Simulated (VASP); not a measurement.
A run of VASP 6.6.1:

INCAR

```
SYSTEM = SnTe
GGA = PE ; PREC = Accurate
ENCUT = 240 ; EDIFF = 1E-4
ALGO = Normal ; LREAL = .FALSE.
LASPH = .TRUE. ; ISMEAR = 0
SIGMA = 0.03 ; ISYM = 0
LWAVE = .FALSE. ; LCHARG = .FALSE.
IBRION = 0 ; SMASS = -2
POTIM = 1 ; NSW = 9
NELMIN = 4 ; KPAR = 2
```

The input KPOINTS:

```
Automatic mesh
0
Gamma
  6 6 6
  0 0 0
```

POSCAR

```
SnTe
1.0
    3.9047000000      0.0000000000      0.0000000000
    0.0000000000      3.9047000000      0.0000000000
    0.0000000000      0.0000000000      3.9047000000
Te Sn
1 1
Direct
    0.4971495269      0.4971495269      0.4971495269
    0.0030639405      0.0030639405      0.0030639405

    0.0027825606   0.0027825606   0.0027825606
   -0.0029909421  -0.0029909421  -0.0029909421
```

Potentials or basis: VASP PAW PBE potentials, release 64 (Te, Sn_d).

Command:

```console
$ cat potpaw_PBE.64/Te/POTCAR potpaw_PBE.64/Sn_d/POTCAR > POTCAR
$ mpirun -np 2 vasp_std > vasp.out
```

Hardware: 2 MPI ranks on AMD EPYC 9R14 (Zen 4), with other jobs on the host.

Q: Estimate the wall time of this run.

A: Wall time 26 s on 2 MPI ranks on AMD EPYC 9R14 (Zen 4), on a shared host, peak memory 0.15 GiB a rank. Counts: scf iterations 41, k points 112, ion steps 9.
